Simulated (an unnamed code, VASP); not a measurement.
# Si3N4 (P6_3/m): VASP beside the unnamed code

Aim: how closely do two programs agree when they are given the same cell, functional and k mesh? Of the first pair: The cell is taken from a series of runs on this material, whose earlier steps may have relaxed, scaled, displaced or heated it; both programs get it as it stands.

Calculated with the unnamed code; plane waves, with VASP 6.6.1 beside it; PBEsol.

### 1. Set-up

Symmetry: P6_3/m, No. 176, hexagonal system. Conventional cell: a = 7.624 Å, b = 7.624 Å, c = 2.910 Å, α = 90.00°, β = 90.00°, γ = 120.00°. Nearest to Si lie 4 N at 1.73 to 1.74 Å. Nearest to N lie 3 Si at 1.73 Å. N has 3 Si at 1.74 Å nearest. Farther neighbours and most contacts between anions are not listed.

As a file:

```xyz
14
Lattice="7.6245 0.0000 0.0000 -3.8122 6.6030 0.0000 0.0000 0.0000 2.9103" Properties=species:S:1:pos:R:3 pbc="T T T"
Si   -1.3768    5.4545    2.1827
Si    2.2124    1.5349    0.7276
Si    4.0353    3.9196    0.7276
Si   -0.2231    2.6834    2.1827
Si    1.5999    5.0681    2.1827
Si    5.1891    1.1485    0.7276
N     0.0000    4.4020    2.1827
N     3.8122    2.2010    0.7276
N     4.8445    4.4239    2.1827
N    -1.4090    6.4074    0.7276
N     2.4412    4.6195    0.7276
N     1.3710    1.9835    2.1827
N    -1.0322    2.1790    0.7276
N     5.2212    0.1956    2.1827
```

### 2. The unnamed code: single point, PBEsol, pair 1

The unnamed code runs on its PAW soft_1 files.

A single point takes one fixed geometry, so differences don't come from the geometry; what else differs is listed under the comparison.

File input.yaml:

```yaml
crystal:
  lattice:
    - [7.6244572493, 0.0, 0.0]
    - [-3.8122286246, 6.6029736679, 0.0]
    - [0.0, 0.0, 2.9102557787]
  atoms:
    - { symbol: Si, position: [0.2324454812, 0.8260559097, 0.75] }
    - { symbol: Si, position: [0.4063895715, 0.2324454812, 0.25] }
    - { symbol: Si, position: [0.8260559097, 0.5936104285, 0.25] }
    - { symbol: Si, position: [0.1739440903, 0.4063895715, 0.75] }
    - { symbol: Si, position: [0.5936104285, 0.7675545188, 0.75] }
    - { symbol: Si, position: [0.7675545188, 0.1739440903, 0.25] }
    - { symbol: "N", position: [0.3333333333, 0.6666666667, 0.75] }
    - { symbol: "N", position: [0.6666666667, 0.3333333333, 0.25] }
    - { symbol: "N", position: [0.970384115, 0.6699911714, 0.75] }
    - { symbol: "N", position: [0.3003929436, 0.970384115, 0.25] }
    - { symbol: "N", position: [0.6699911714, 0.6996070564, 0.25] }
    - { symbol: "N", position: [0.3300088286, 0.3003929436, 0.75] }
    - { symbol: "N", position: [0.029615885, 0.3300088286, 0.25] }
    - { symbol: "N", position: [0.6996070564, 0.029615885, 0.75] }
basis:
  ecutwfc: 420
  xc_grid: 2
hamiltonian:
  xc: pbesol
  pseudopotentials: { kind: paw, paw: { folder: soft_1 }, xc_functional: pbe }
kpoints:
  mp_grid: { grid: [4, 4, 9] }
scf:
  occupations: { method: fermi_dirac, width: 0.01 }
  max_iter: 100
  lower_state_search: "off"
checkpoint:
  write: "../dense.run"
  compress: false
  write_wavefunctions: false
  write_every: 100000
```

Run with:

```
$ dft run input.yaml --threads 32 --pin off --max-ram 84787MiB --backend cpu --events-out ev --progress --plain --runs-dir out
```

Numbers of over 12 decimals in the logs are rounded to 6 here.

Output:

```text
Engine: dft, aarch64-unknown-linux-gnu
Pseudopotentials: kind: paw
Pseudopotential: Si, paw, valence charge 4, recommended cutoff 420 eV (normal), soft_1/Si.paw
Pseudopotential: N, paw, valence charge 5, recommended cutoff 420 eV (normal), soft_1/N.paw
Functional definition: PBEsol
  exchange = pbesol_x
  correlation = pbesol_c
Crystal: 14 atoms, lattice volume = 146.514 Å³
Basis set: ecut = 420 eV, 2859 PW (Γ), exchange–correlation on 108×108×40 points (8 copies of the dense FFT grid, shifted against one another)
Bands: 46, of which v1, the nominal top of the filled ones, is band 32 counted from 1 (31 counted from 0)
Symmetry: 12 space group operations
Space group: P63/m (ITA 176), of the structure as read, at distance tolerance 5.3e-5 Å
k-points: 20 of 144
Non-local potential: Si, projectors of the file, l = 0: 2, l = 1: 2, l = 2: 1
Non-local potential: N, projectors of the file, l = 0: 2, l = 1: 2, l = 2: 1
PAW form: soft (Blöchl's): semilocal exchange-correlation on the pseudo side does not see the compensation charge
PAW frozen core: Si, regenerated for the run's functional, and the local potential with it (the file was generated under x = pbe(κ = 0.804, μ = 0.219515), c = pbe(β = 0.066725))
PAW frozen core: N, regenerated for the run's functional, and the local potential with it (the file was generated under x = pbe(κ = 0.804, μ = 0.219515), c = pbe(β = 0.066725))
PAW one-centre angular grid: Si, 110 points (default); XC on 64 Gauss nodes
PAW one-centre angular grid: N, 110 points (default); XC on 64 Gauss nodes
Initial density: superposition of atomic densities (chi_scale 0.1, normalization cell, long waves kept (reshape's long-wave potential 0.02 eV rms))
Initial wavefunctions: pseudopotential atomic-orbital guess
Functional: x = pbesol(κ = 0.804, μ = 0.123457), c = pbesol(β = 0.046)
SCF iter   1: F=—  HF=-6784.394123 eV  |Δ(HF+E_count)|=         —  Δρ=1.48e-1  dr2=3.34e1  Hψ=4455
preconditioner: auto → Resta (q_TF=auto, 2.377 Å⁻¹)  ε∞=3.6  [insulator: Δε(μ)=5.861 eV  Ē_g=15.346 eV  σ=0.010 eV  W_gap=1.00  n_scr=32 (ndim 8)  ℏωp=24.5 eV  f_vac=0.011  D(μ)=0.00/eV (n_scr^D=0)  ε∞_Penn≈3.6]
SCF iter   2: F=—  HF=-6774.247489 eV  |Δ(HF+E_count)|=    1.01e1  Δρ=4.83e-2  dr2=1.94e0  Hψ=2464
SCF iter   3: F=—  HF=-6773.882154 eV  |Δ(HF+E_count)|=   3.65e-1  Δρ=2.38e-2  dr2=4.56e-1  Hψ=805
automatic band count: iteration 3 solves 41 bands in place of 46: the levels show a gap, and the empty bands left out lie too high to hold charge; the band table lists the bands solved (type scf.n_extra_bands for more)
SCF iter   4: F=—  HF=-6773.812691 eV  |Δ(HF+E_count)|=   6.95e-2  Δρ=2.10e-3  dr2=7.66e-3  Hψ=939
SCF iter   5: F=—  HF=-6773.817863 eV  |Δ(HF+E_count)|=   5.17e-3  Δρ=1.48e-3  dr2=3.36e-3  Hψ=1603
SCF iter   6: F=—  HF=-6773.817955 eV  |Δ(HF+E_count)|=   9.27e-5  Δρ=4.05e-4  dr2=2.91e-4  Hψ=1495
SCF iter   7: F=—  HF=-6773.818125 eV  |Δ(HF+E_count)|=   1.70e-4  Δρ=9.07e-5  dr2=2.19e-5  Hψ=1407
SCF iter   8: F=—  HF=-6773.818116 eV  |Δ(HF+E_count)|=   9.27e-6  Δρ=2.27e-5  dr2=8.83e-7  Hψ=1497
automatic band count: iteration 8 solves 40 bands in place of 41: the levels show a gap, and the empty bands left out lie too high to hold charge; the band table lists the bands solved (type scf.n_extra_bands for more)
SCF iter   9: F=-6773.818118 eV  HF=-6773.818118 eV  |Δ(HF+E_count)|=   1.81e-6  Δρ=3.50e-6  dr2=2.07e-8  Hψ=2151
SCF 1 converged in 9 iterations: F = -6773.818118 eV  dr2 = 2.07e-8
  greatest PAW one-centre occupation: 0.791 electrons in one spin orbital (limit 2), on the N atom at site 7 (counted from 0), in its partial waves of l = 0
SCF converged after 9 iterations
Free energy (F): -6773.818118 eV
Harris-Foulkes:  -6773.818118 eV  (|F-HF|=2.11e-8)
Internal energy: -6773.818118 eV  (E = F + TS)
E sigma→0 (E₀):  -6773.818118 eV
Fermi energy:    10.206388 eV
--- Per-component energies (eV) ---
  E_band       = 53.389458
  E_kinetic    = 1327.890521
  E_local      = -2027.525675  (includes V_loc(G=0)·N_el)
  E_nonlocal   = 407.836420
  E_hartree    = 713.141483
  E_xc         = -819.336957
  E_vxc        = -903.533650  (∫ρ·V_xc dr)
  E_paw        = -3977.229928  (= ΣΔE_a)
  E_vpaw       = -177.565881  (= ΣTr[D̂ρ^β])
  E_aug_tail   = 0.007170  (compensation charges beyond the density's cutoff)
  E_ewald      = -2399.015307
  E_core_change = 0.414155  (= ΣΔE_core)
  E_smearing   = -0.000000  (= −TS)
  E_closure    = 0.000000  (closes the sum)
  Σ components = -6773.818118   (vs F -6773.818118, Δ=0.00e0)
```

Elapsed: 0.87 s, on 32 threads of Arm Neoverse V2, shared host; peak memory 0.4 GiB.

Reading the cycles: dr2 is the Hartree energy of the density residual (eV), the measure of convergence; HF is the Harris–Foulkes estimate of the energy, which meets the free energy F at convergence.

### 3. VASP: single point, PBEsol, pair 1

The same cell, functional, mesh and smearing now go to VASP, with its own data sets.

Lines of VASP's logs that name or quote its potential files are left out.

File INCAR:

```
SYSTEM = Si3N4
PREC = Accurate
ENCUT = 520
EDIFF = 1E-06
NELM = 120
ISMEAR = -1
SIGMA = 0.01
LREAL = .FALSE.
ALGO = Normal
GGA = PS
NBANDS = 46
LORBIT = 11
LWAVE = .FALSE.
LCHARG = .FALSE.
ISIF = 2
LASPH = .TRUE.
GGA_COMPAT = .FALSE.
EFERMI = MIDGAP
KPAR = 16
```

File POSCAR:

```
Si3N4
1.0
    7.6244572493      0.0000000000      0.0000000000
   -3.8122286246      6.6029736679      0.0000000000
    0.0000000000      0.0000000000      2.9102557787
Si N
6 8
Direct
    0.2324500000      0.8260600000      0.7500000000
    0.4063900000      0.2324500000      0.2500000000
    0.8260600000      0.5936100000      0.2500000000
    0.1739400000      0.4063900000      0.7500000000
    0.5936100000      0.7675500000      0.7500000000
    0.7675500000      0.1739400000      0.2500000000
    0.3333333333      0.6666666667      0.7500000000
    0.6666666667      0.3333333333      0.2500000000
    0.9703800000      0.6699900000      0.7500000000
    0.3003900000      0.9703800000      0.2500000000
    0.6699900000      0.6996100000      0.2500000000
    0.3300100000      0.3003900000      0.7500000000
    0.0296200000      0.3300100000      0.2500000000
    0.6996100000      0.0296200000      0.7500000000
```

File KPOINTS:

```
Automatic mesh
0
Gamma
4 4 9
0 0 0
```

The projector-augmented-wave data sets are Si and N (PBE family, release 64).

Run with:

```
$ mpirun -np 16 vasp_std
```

Output:

```text
[banner, memory and clock lines left out]
running   16 mpi-ranks, on    1 nodes
 distrk:  each k-point on    1 cores,   16 groups
 distr:  one band on    1 cores,    1 groups

 POSCAR found type information on POSCAR SiN
 POSCAR found :  2 types and      14 ions
|                                                                             |
|           W    W    AA    RRRRR   N    N  II  N    N   GGGG   !!!           |
|           W    W   A  A   R    R  NN   N  II  NN   N  G    G  !!!           |
|           W    W  A    A  R    R  N N  N  II  N N  N  G       !!!           |
|           W WW W  AAAAAA  RRRRR   N  N N  II  N  N N  G  GGG   !            |
|           WW  WW  A    A  R   R   N   NN  II  N   NN  G    G                |
|           W    W  A    A  R    R  N    N  II  N    N   GGGG   !!!           |
|                                                                             |
|     For optimal performance we recommend to set                             |
|       NCORE = 2 up to number-of-cores-per-socket                            |
|     NCORE specifies how many cores store one orbital (NPAR=cpu/NCORE).      |
|     This setting can greatly improve the performance of VASP for DFT.       |
|     The default, NCORE=1 might be grossly inefficient on modern             |
|     multi-core architectures or massively parallel machines. Do your        |
|     Unfortunately you need to use the default for GW and RPA                |
|     calculations (for HF NCORE is supported but not extensively tested      |
|     yet).                                                                   |
|                                                                             |

|                                                                             |
|               ----> ADVICE to this user running VASP <----                  |
|                                                                             |
|     You enforced a specific xc type in the INCAR file but a different       |
|     [... a line on the potential file left out ...]
|     I HOPE YOU KNOW WHAT YOU ARE DOING!                                     |
|                                                                             |

 LDA part: xc-table for (Slater+PW92), standard interpolation
 POSCAR, INCAR and KPOINTS ok, starting setup
 FFT: planning ... GRIDC
 FFT: planning ... GRID_SOFT
 FFT: planning ... GRID
 WAVECAR not read
 entering main loop
       N       E                     dE             d eps       ncg     rms          rms(c)
DAV:   1     0.271780620468E+03    0.27178E+03   -0.31773E+04  1848   0.129E+03
DAV:   2    -0.113154836434E+03   -0.38494E+03   -0.36711E+03  2350   0.272E+02
DAV:   3    -0.135839353385E+03   -0.22685E+02   -0.22536E+02  2312   0.690E+01
DAV:   4    -0.136182299464E+03   -0.34295E+00   -0.34179E+00  2320   0.913E+00
DAV:   5    -0.136190622511E+03   -0.83230E-02   -0.83152E-02  2274   0.137E+00    0.289E+01
DAV:   6    -0.120724088432E+03    0.15467E+02   -0.52113E+01  2236   0.286E+01    0.133E+01
DAV:   7    -0.120503747934E+03    0.22034E+00   -0.28760E+00  2328   0.676E+00    0.618E+00
DAV:   8    -0.120398179365E+03    0.10557E+00   -0.17323E-01  2266   0.200E+00    0.204E+00
DAV:   9    -0.120384162429E+03    0.14017E-01   -0.31787E-02  2376   0.876E-01    0.294E-01
DAV:  10    -0.120385658863E+03   -0.14964E-02   -0.32425E-03  2116   0.253E-01    0.157E-01
DAV:  11    -0.120386157835E+03   -0.49897E-03   -0.77395E-04  2176   0.133E-01    0.232E-02
DAV:  12    -0.120386192286E+03   -0.34452E-04   -0.43721E-05  2264   0.344E-02    0.108E-02
DAV:  13    -0.120386214782E+03   -0.22495E-04   -0.22985E-05  2096   0.203E-02    0.501E-03
DAV:  14    -0.120386218696E+03   -0.39140E-05   -0.37358E-06  2104   0.884E-03    0.279E-03
DAV:  15    -0.120386219532E+03   -0.83615E-06   -0.19468E-06  1760   0.529E-03
   1 F= -.12038622E+03 E0= -.12038622E+03  d E =0.000000E+00
```

Hardware: 16 MPI ranks of AMD EPYC 9R45 (Zen 5), shared host.

OUTCAR, selected parts (step 3):

```text
ion  position               nearest neighbor table
   1  0.232  0.826  0.750-   7 1.73  10 1.74  10 1.74   9 1.74   4 3.00   5 3.00   2 3.06   2 3.06
                             3 3.06   3 3.06
   2  0.406  0.232  0.250-   8 1.73  12 1.74  12 1.74  10 1.74   3 3.00   6 3.00   1 3.06   1 3.06
                             4 3.06   4 3.06
   3  0.826  0.594  0.250-   8 1.73   9 1.74   9 1.74  11 1.74   6 3.00   2 3.00   5 3.06   5 3.06
                             1 3.06   1 3.06
   4  0.174  0.406  0.750-   7 1.73  13 1.74  13 1.74  12 1.74   1 3.00   5 3.00   2 3.06   2 3.06
                             6 3.06   6 3.06
   5  0.594  0.768  0.750-   7 1.73  11 1.74  11 1.74  14 1.74   4 3.00   1 3.00   6 3.06   6 3.06
                             3 3.06   3 3.06
   6  0.768  0.174  0.250-   8 1.73  14 1.74  14 1.74  13 1.74   3 3.00   2 3.00   5 3.06   5 3.06
                             4 3.06   4 3.06
   7  0.333  0.667  0.750-   1 1.73   4 1.73   5 1.73
   8  0.667  0.333  0.250-   6 1.73   3 1.73   2 1.73
   9  0.970  0.670  0.750-   3 1.74   3 1.74   1 1.74
  10  0.300  0.970  0.250-   1 1.74   1 1.74   2 1.74
  11  0.670  0.700  0.250-   5 1.74   5 1.74   3 1.74
  12  0.330  0.300  0.750-   2 1.74   2 1.74   4 1.74
  13  0.030  0.330  0.250-   4 1.74   4 1.74   6 1.74
  14  0.700  0.030  0.750-   6 1.74   6 1.74   5 1.74

  LATTYP: Found a hexagonal cell.
 ALAT       =     7.6244572493
 C/A-ratio  =     0.3817000586

 Subroutine GETGRP returns: Found 12 space group operations
 (whereof  6 operations were pure point group operations)

The static configuration has the point symmetry S_6 .
 The point group associated with its full space group is C_6h.

 Found     20 irreducible k-points:

   k-points           NKPTS =     20   k-points in BZ     NKDIM =     20   number of bands    NBANDS=     46

   dimension x,y,z NGX =    60 NGY =   60 NGZ =   24
   dimension x,y,z NGXF=   120 NGYF=  120 NGZF=   48

   ENCUT  =  520.0 eV  38.22 Ry    6.18 a.u.  14.18 14.18  5.41*2*pi/ulx,y,z

   NELECT =      64.0000    total number of electrons

 k-points in reciprocal lattice and weights: Automatic mesh
   0.00000000  0.00000000  0.00000000       0.007
   0.25000000  0.00000000  0.00000000       0.042
   0.50000000  0.00000000  0.00000000       0.021
   0.25000000  0.25000000  0.00000000       0.042
   0.00000000  0.00000000  0.11111111       0.014
   0.25000000  0.00000000  0.11111111       0.083
   0.50000000  0.00000000  0.11111111       0.042
   0.25000000  0.25000000  0.11111111       0.083
   0.00000000  0.00000000  0.22222222       0.014
[...]
0.50000000  0.00000000  0.44444444       0.042
   0.25000000  0.25000000  0.44444444       0.083

 average (electrostatic) potential at core
       1 -82.1144       2 -82.1144       3 -82.1144       4 -82.1144       5 -82.1144
       6 -82.1144       7 -60.6478       8 -60.6478       9 -60.9808      10 -60.9808
      11 -60.9808      12 -60.9808      13 -60.9808      14 -60.9808

 E-fermi :   8.6973

 k-point     1 :       0.0000    0.0000    0.0000
  band No.  band energies     occupation
    ...
     28       5.3136      2.00000
     29       5.3136      2.00000
     30       6.1452      2.00000
     31       6.2315      2.00000
     32       6.4169      2.00000
     33      10.8015      0.00000
     34      11.2199      0.00000
     35      11.3930      0.00000
     36      11.3930      0.00000
     37      11.6994      0.00000
    ...

 k-point     2 :       0.2500    0.0000    0.0000
  band No.  band energies     occupation
    ...
     28       5.0345      2.00000
     29       5.2600      2.00000
     30       6.0597      2.00000
     31       6.2013      2.00000
     32       6.3994      2.00000
     33      10.9463      0.00000
     34      11.2567      0.00000
     35      11.4224      0.00000
     36      11.5210      0.00000
     37      11.8567      0.00000
    ...

 k-point     3 :       0.5000    0.0000    0.0000
  band No.  band energies     occupation
    ...
     28       4.9269      2.00000
     29       5.2429      2.00000
     30       5.8411      2.00000
     31       6.2814      2.00000
     32       6.3585      2.00000
     33      11.1064      0.00000
     34      11.2092      0.00000
     35      11.3546      0.00000
     36      11.7676      0.00000
     37      12.2856      0.00000
    ...

  Total        0.2192262      0.2192262      0.2169286     -0.0000001      0.0000000      0.0000000
  in kB        2.3973053      2.3973053      2.3721807     -0.0000011      0.0000000      0.0000000
  external PRESSURE =       2.3889305 kB  Pullay stress =       0.0000000 kB

  energy-cutoff  :      520.00
  volume of cell :      146.51
      direct lattice vectors                 reciprocal lattice vectors
     7.624457249  0.000000000  0.000000000     0.131156877  0.075723458  0.000000000
    -3.812228625  6.602973668  0.000000000     0.000000000  0.151446916  0.000000000
     0.000000000  0.000000000  2.910255779     0.000000000  0.000000000  0.343612409

 POSITION                                       TOTAL-FORCE (eV/Angst)
 -----------------------------------------------------------------------------------
     -1.37682      5.45445      2.18269        -0.005415      0.000366      0.000000
      2.21235      1.53486      0.72756        -0.003025     -0.004507      0.000000
      4.03528      3.91959      0.72756        -0.002390      0.004873      0.000000
     -0.22305      2.68338      2.18269         0.002390     -0.004873      0.000000
      1.59988      5.06811      2.18269         0.003025      0.004507     -0.000000
      5.18905      1.14852      0.72756         0.005415     -0.000366     -0.000000
     -0.00000      4.40198      2.18269        -0.000000     -0.000000     -0.000000
      3.81223      2.20099      0.72756        -0.000000     -0.000000      0.000000
      4.84447      4.42393      2.18269         0.006128      0.004359      0.000000
     -1.40900      6.40739      0.72756        -0.000711      0.007486      0.000000
      2.44124      4.61951      0.72756         0.006839     -0.003127      0.000000
      1.37099      1.98347      2.18269        -0.006839      0.003127      0.000000
     -1.03224      2.17905      0.72756        -0.006128     -0.004359     -0.000000
      5.22123      0.19558      2.18269         0.000711     -0.007486     -0.000000
 -----------------------------------------------------------------------------------
    total drift:                                0.000000      0.000000      0.000000

  FREE ENERGIE OF THE ION-ELECTRON SYSTEM (eV)
  ---------------------------------------------------
  free  energy   TOTEN  =      -120.3862195319 eV

  energy  without entropy=     -120.3862195319  energy(sigma->0) =     -120.38621953

 total charge
# of ion       s       p       d       tot
------------------------------------------
    1        0.677   0.975   0.000   1.652
    2        0.677   0.975   0.000   1.652
    3        0.677   0.975   0.000   1.652
    4        0.677   0.975   0.000   1.652
    5        0.677   0.975   0.000   1.652
    6        0.677   0.975   0.000   1.652
    7        1.218   2.725   0.000   3.943
    8        1.218   2.725   0.000   3.943
    9        1.214   2.714   0.000   3.928
   10        1.214   2.714   0.000   3.928
   11        1.214   2.714   0.000   3.928
   12        1.214   2.714   0.000   3.928
   13        1.214   2.714   0.000   3.928
   14        1.214   2.714   0.000   3.928
--------------------------------------------------
tot         13.786  27.581   0.000  41.367

[... 3 further parts left out ...]
```

The run ends at a pressure of 0.24 GPa, with forces up to 0.0075 eV/Å.

### 4. Comparison

Known differences besides the potentials themselves: the cutoff is 420 eV in the unnamed code and 520 eV in VASP; the unnamed code makes its cores anew for this functional, VASP keeps those of its PBE data sets. Total energies have different zeros and are not compared.

Compared:

```tsv
quantity	unnamed code	VASP	difference
gap on the k mesh (eV)	4.217	4.208	+0.008
```

A gap on the mesh is an upper bound, since the band edges may lie between its points.

(Part 1 of 3 ends here.)

[Lines on the potential files, build, host, timing and source positions are cut from VASP's logs without a mark.]

[Logs are printed without paths, hosts, clocks, repeated set-up lines and the standing remarks that a program may print on its own settings, such as how far it seeks lower states.]

[Hosts, paths, dates, database ids (printed as entryN), source tags and the programs' standing remarks are cut or masked in the printed files.]

[VASP runs that did not converge can be left out without a line of their own.]
